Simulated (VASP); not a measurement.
# SrAg5 (P6/mmm) in VASP: further runs, part 2 of 2

VASP 6.6.1. Earlier steps stand in the parts before.

## (4) Single point, r2SCAN

This run uses another cell than the first one, of 20.32 Å³/atom.

Contents of POSCAR:

```
SrAg5
1.0
    5.5849050444      0.0000000000      0.0000000000
   -2.7924525222      4.8366696462      0.0000000000
    0.0000000000      0.0000000000      4.5138159100
Sr Ag
1 5
Direct
    0.0000000000      0.0000000000      0.0000000000
    0.3333333333      0.6666666667      0.0000000000
    0.6666666667      0.3333333333      0.0000000000
    0.5000000000      0.0000000000      0.5000000000
    0.5000000000      0.5000000000      0.5000000000
    0.0000000000      0.5000000000      0.5000000000
```

Contents of INCAR.step1:

```
SYSTEM = SrAg5
PREC = Accurate
ENCUT = 520
ISMEAR = -1
SIGMA = 0.1
LREAL = .False.
LASPH = .True.
NELM = 80
NBANDS = 42
GGA = PE
ALGO = Normal
EDIFF = 1E-4
LWAVE = .True.
LCHARG = .False.
```

Contents of INCAR.step2:

```
SYSTEM = SrAg5
PREC = Accurate
ENCUT = 520
EDIFF = 1E-6
ISMEAR = -1
SIGMA = 0.1
LREAL = .False.
LASPH = .True.
NELM = 80
ALGO = Normal
ISIF = 2
LWAVE = .False.
LCHARG = .False.
METAGGA = R2SCAN
LMIXTAU = .True.
NBANDS = 42
ISTART = 1
```

Contents of KPOINTS:

```
regular mesh
0
Gamma
  7 7 7
  0 0 0
```

On the command line:

```
$ cat potpaw_PBE.64/Sr_sv/POTCAR potpaw_PBE.64/Ag/POTCAR > POTCAR
$ cp INCAR.step1 INCAR
$ mpirun -np 1 vasp_std > vasp.out
$ cp INCAR.step2 INCAR
$ mpirun -np 1 vasp_std > vasp.out
```

Run time: 4.6 min. Hardware: 1 thread of Intel Xeon 6975P-C (Granite Rapids), shared host; peak memory 0.33 GiB.

Results (log left out):

```yaml
Free_energy: -122.8991 eV
Pressure: 5.3 GPa
Band_gap_on_the_k_mesh: zero (an odd number of electrons rules out a gap without spin polarisation)
```

Stress tensor (GPa, compression positive):
```
4.99 0.00 0.00
0.00 4.99 0.00
0.00 0.00 5.99
```

Levels at points of the mesh, in eV from the Fermi level:
| k point | band 29 | band 30 | band 31 | band 32 | band 33 | band 34 | band 35 | band 36 |
| --- | --- | --- | --- | --- | --- | --- | --- | --- |
| (0.00, 0.00, 0.00) | -3.29 | -3.25 | -0.41 | 0.47 | 0.47 | 0.68 | 1.52 | 1.52 |

Caveat: the cell stands under pressure; the PAW data sets were made with another functional, which shifts forces and pressure a little.

## (5) Single point, r2SCAN

This run uses another cell than the first one, of 20.75 Å³/atom.

Changes to POSCAR since step 4:

```diff
@@ -2,5 +2,5 @@
 1.0
-    5.5849050444      0.0000000000      0.0000000000
-   -2.7924525222      4.8366696462      0.0000000000
-    0.0000000000      0.0000000000      4.5138159100
+    5.6242366574      0.0000000000      0.0000000000
+   -2.8121183287      4.8707318222      0.0000000000
+    0.0000000000      0.0000000000      4.5456044000
 Sr Ag
```

Changes to INCAR.step1 since step 4:

```diff
@@ -7,3 +7,3 @@
 LASPH = .True.
-NELM = 80
+NELM = 60
 NBANDS = 42
```

Changes to INCAR.step2 since step 4:

```diff
@@ -3,3 +3,3 @@
 ENCUT = 520
-EDIFF = 1E-6
+EDIFF = 1E-7
 ISMEAR = -1
@@ -8,3 +8,3 @@
 LASPH = .True.
-NELM = 80
+NELM = 60
 ALGO = Normal
```

Contents of KPOINTS:

```
Automatic mesh
0
Gamma
  7 7 7
  0 0 0
```

On the command line:

```
$ cat potpaw_PBE.64/Sr_sv/POTCAR potpaw_PBE.64/Ag/POTCAR > POTCAR
$ cp INCAR.step1 INCAR
$ mpirun -np 1 vasp_std > vasp.out
$ cp INCAR.step2 INCAR
$ mpirun -np 1 vasp_std > vasp.out
```

It took 4.8 min on 1 thread of Intel Xeon 6975P-C (Granite Rapids), shared host; peak memory 0.33 GiB.

Results (log left out):

| Property | Result |
| --- | --- |
| Free energy | -122.9701 eV |
| Pressure | 3.4 GPa |
| Band gap on the k mesh | zero (an odd number of electrons rules out a gap without spin polarisation) |

Stress tensor (GPa, compression positive):
```
3.15 0.00 0.00
0.00 3.15 0.00
0.00 0.00 3.76
```

Levels at points of the mesh, in eV from the Fermi level:
```
           k point  band 28  band 29  band 30  band 31  band 32  band 33  band 34  band 35  band 36  band 37
(0.00, 0.00, 0.00)    -3.29    -3.29    -3.25    -0.41     0.46     0.46     0.69     1.51     1.51     1.80
```

Caveat: the cell stands under pressure; the PAW data sets were made with another functional, which shifts forces and pressure a little.

## (6) Single point, r2SCAN

This run uses another cell than the first one, of 21.19 Å³/atom.

Changes to POSCAR since step 5:

```diff
@@ -2,5 +2,5 @@
 1.0
-    5.6242366574      0.0000000000      0.0000000000
-   -2.8121183287      4.8707318222      0.0000000000
-    0.0000000000      0.0000000000      4.5456044000
+    5.6630257224      0.0000000000      0.0000000000
+   -2.8315128612      4.9043241379      0.0000000000
+    0.0000000000      0.0000000000      4.5769543800
 Sr Ag
```

Contents of INCAR.step1:

```
SYSTEM = SrAg5
PREC = Accurate ; ENCUT = 520
ISMEAR = -1 ; SIGMA = 0.1
LREAL = .FALSE. ; LASPH = .TRUE.
NELM = 80 ; NBANDS = 42
GGA = PE ; ALGO = Normal
EDIFF = 1E-4 ; LWAVE = .TRUE.
LCHARG = .FALSE.
```

Contents of INCAR.step2:

```
SYSTEM = SrAg5
PREC = Accurate ; ENCUT = 520
EDIFF = 1E-6 ; ISMEAR = -1
SIGMA = 0.1 ; LREAL = .FALSE.
LASPH = .TRUE. ; NELM = 80
ALGO = Normal ; ISIF = 2
LWAVE = .FALSE. ; LCHARG = .FALSE.
METAGGA = R2SCAN ; LMIXTAU = .TRUE.
NBANDS = 42 ; ISTART = 1
```

Contents of KPOINTS:

```
regular mesh
0
G
  7 7 7
  0 0 0
```

Potentials or basis: VASP PAW PBE potentials, release 64 (Sr_sv, Ag).

On the command line:

```
$ cat potpaw_PBE.64/Sr_sv/POTCAR potpaw_PBE.64/Ag/POTCAR > POTCAR
$ cp INCAR.step1 INCAR
$ mpirun -np 1 vasp_std > vasp.out
$ cp INCAR.step2 INCAR
$ mpirun -np 1 vasp_std > vasp.out
```

OUTCAR:

```text
SYSTEM = SrAg5
   PREC = Accurate
   ENCUT = 520
   EDIFF = 1E-6
   ISMEAR = -1
   LREAL = .FALSE.
   LASPH = .TRUE.
   NELM = 80
   ISIF = 2
   METAGGA = R2SCAN
   ISTART = 1

 ion  position               nearest neighbor table
   1  0.000  0.000  0.000-   2 3.27   3 3.27   3 3.27   2 3.27   3 3.27   2 3.27   4 3.64   4 3.64
                             4 3.64   4 3.64   6 3.64   6 3.64   6 3.64   5 3.64   5 3.64   6 3.64
   2  0.333  0.667  0.000-   6 2.81   6 2.81   4 2.81   4 2.81   5 2.81   5 2.81   1 3.27   3 3.27
                             3 3.27   1 3.27   1 3.27   3 3.27
   3  0.667  0.333  0.000-   6 2.81   6 2.81   4 2.81   4 2.81   5 2.81   5 2.81   2 3.27   1 3.27
                             2 3.27   1 3.27   1 3.27   2 3.27
   4  0.500  0.000  0.500-   2 2.81   3 2.81   2 2.81   3 2.81   5 2.83   6 2.83   5 2.83   6 2.83
                             1 3.64   1 3.64   1 3.64   1 3.64
   5  0.500  0.500  0.500-   2 2.81   3 2.81   2 2.81   3 2.81   6 2.83   6 2.83   4 2.83   4 2.83
                             1 3.64   1 3.64   1 3.64   1 3.64
   6  0.000  0.500  0.500-   2 2.81   3 2.81   2 2.81   3 2.81   5 2.83   5 2.83   4 2.83   4 2.83
                             1 3.64   1 3.64   1 3.64   1 3.64

  LATTYP: Found a hexagonal cell.
 ALAT       =     5.6630257224
 C/A-ratio  =     0.8082171271

  Lattice vectors:

 A1 = (   5.6630257224,   0.0000000000,   0.0000000000)
 A2 = (  -2.8315128612,   4.9043241379,   0.0000000000)
 A3 = (   0.0000000000,   0.0000000000,   4.5769543800)

Analysis of symmetry for initial positions (statically):
=====================================================================
 Subroutine PRICEL returns:
 Original cell was already a primitive cell.

 Routine SETGRP: Setting up the symmetry group for a
 hexagonal supercell.

 Subroutine GETGRP returns: Found 24 space group operations
 (whereof 24 operations were pure point group operations)
 out of a pool of 24 trial point group operations.

The static configuration has the point symmetry D_6h.

Analysis of symmetry for dynamics (positions and initial velocities):
[... 144 lines left out ...]
   METAGGA = R2SCAN    functional components
   LHFCALC =     F    Hartree Fock is set to
   AEXX    =    0.0000 exact exchange contribution
   IVDW    =     0    specifies the selected vdW correction
   LEPSILON=     F    determine dielectric tensor
   LRPA    =     F    only Hartree local field effects (RPA)
 non-spin polarized calculation
  energy-cutoff  :      520.00
  volume of cell :      127.12
 maximum number of plane-waves:      3455
 NGX is ok and might be reduce to    42
   NGX = 21   NGY = 21   NGZ = 17

 number of electron      65.0000023 magnetization

 Free energy of the ion-electron system (eV)
  ---------------------------------------------------
  ext. energy  EPLUGINS =         0.00000000
  ---------------------------------------------------
  free energy    TOTEN  =      -123.01100367 eV

  energy without entropy =     -122.93581534  energy(sigma->0) =     -122.97340950

 E-fermi :   6.5693     XC(G=0): -11.5528

 val. band max:        6.5661681821   @ k =   0.1429   0.1429   0.1429
 cond. band min:       6.5705356523   @ k =   0.2857   0.0000   0.0000
 fundamental gap:      0.0043674703
 Fermi energy:         6.5693420480

 k-point     1 :       0.0000    0.0000    0.0000
  band No.  band energies     occupation
      1     -30.8325      2.00000
      2     -12.2401      2.00000
      3     -12.2401      2.00000
      4     -12.2368      2.00000
      5      -1.1404      2.00000
      6      -0.0885      2.00000
[... 1069 lines left out ...]
     41      13.3162      0.00000
     42      13.6359      0.00000

 [... further k-points ...]

------------------------ aborting loop because EDIFF is reached ----------------------------------------

  FORCE on cell =-STRESS in cart. coord.  units (eV):
  Direction    XX          YY          ZZ          XY          YZ          ZX
  --------------------------------------------------------------------------------------
  -------------------------------------------------------------------------------------
  Total        1.2067186      1.2067186      1.4230722      0.0000000      0.0000000      0.0000000
  in kB       15.2094084     15.2094084     17.9363150      0.0000000      0.0000000      0.0000000
  external PRESSURE =      16.1183773 kB  Pullay stress =       0.0000000 kB

 VOLUME and BASIS-vectors are now :
 -----------------------------------------------------------------------------
  energy-cutoff  :      520.00
  volume of cell :      127.12
      direct lattice vectors                 reciprocal lattice vectors
     5.663025722  0.000000000  0.000000000     0.176584047  0.101950847  0.000000000
    -2.831512861  4.904324138  0.000000000     0.000000000  0.203901694  0.000000000
     0.000000000  0.000000000  4.576954380     0.000000000  0.000000000  0.218485901

 POSITION                                       TOTAL-FORCE (eV/Angst)
 -----------------------------------------------------------------------------------
      0.00000      0.00000      0.00000         0.000000      0.000000      0.000000
     -0.00000      3.26955      0.00000        -0.000000     -0.000000      0.000000
      2.83151      1.63477      0.00000         0.000000      0.000000      0.000000
      2.83151      0.00000      2.28848         0.000000      0.000000      0.000000
      1.41576      2.45216      2.28848         0.000000      0.000000      0.000000
     -1.41576      2.45216      2.28848         0.000000      0.000000      0.000000
 -----------------------------------------------------------------------------------
    total drift:                               -0.000000      0.000000      0.000000

  FREE ENERGIE OF THE ION-ELECTRON SYSTEM (eV)
  ---------------------------------------------------
  free  energy   TOTEN  =      -123.0110036689 eV

  energy  without entropy=     -122.9358153362  energy(sigma->0) =     -122.97340950
```

OUTCAR.step1:

```text
SYSTEM = SrAg5
   PREC = Accurate
   ENCUT = 520
   ISMEAR = -1
   LREAL = .FALSE.
   LASPH = .TRUE.
[... 1323 lines left out ...]
      2.83151      0.00000      2.28848        -0.000000      0.000000      0.000000
      1.41576      2.45216      2.28848        -0.000000      0.000000      0.000000
     -1.41576      2.45216      2.28848        -0.000000      0.000000      0.000000
 -----------------------------------------------------------------------------------
    total drift:                               -0.000000      0.000000      0.000000

  FREE ENERGIE OF THE ION-ELECTRON SYSTEM (eV)
  ---------------------------------------------------
  free  energy   TOTEN  =       -16.3703925357 eV

  energy  without entropy=      -16.2918316505  energy(sigma->0) =      -16.33111209
```

Run time: 4.5 min. Hardware: 1 thread of Intel Xeon 6975P-C (Granite Rapids), shared host; peak memory 0.34 GiB.

What came out:

```
Free energy            : -123.0110 eV
Pressure               : 1.6 GPa
Band gap on the k mesh : zero (an odd number of electrons rules out a gap without spin polarisation)
```

Caveat: the PAW data sets were made with another functional, which shifts forces and pressure a little.

## (7) The runs side by side

```csv
cell,gap on the mesh (eV),pressure (GPa)
"a = 5.701, b = 5.701, c = 4.608 Å, angles 90.0, 90.0, 120.0°, 6 atoms",none,0.1
"a = 5.739, b = 5.739, c = 4.638 Å, angles 90.0, 90.0, 120.0°, 6 atoms",none,-1.3
"a = 5.585, b = 5.585, c = 4.514 Å, angles 90.0, 90.0, 120.0°, 6 atoms",none,5.3
"a = 5.624, b = 5.624, c = 4.546 Å, angles 90.0, 90.0, 120.0°, 6 atoms",none,3.4
"a = 5.663, b = 5.663, c = 4.577 Å, angles 90.0, 90.0, 120.0°, 6 atoms",none,1.6
```

Alike in all rows: task single point; level r2SCAN; potentials or basis VASP PAW PBE potentials, release 64 (Sr_sv, Ag); no spin polarisation; k mesh 7 × 7 × 7; cutoff (eV) 520; smearing fermi-dirac 0.1 eV.

Caveats: the PAW data sets were made with another functional, which shifts forces and pressure a little; the cell stands under pressure (at least some runs).

Total energies depend on the potentials used, so only differences within one code and one set of settings carry meaning.
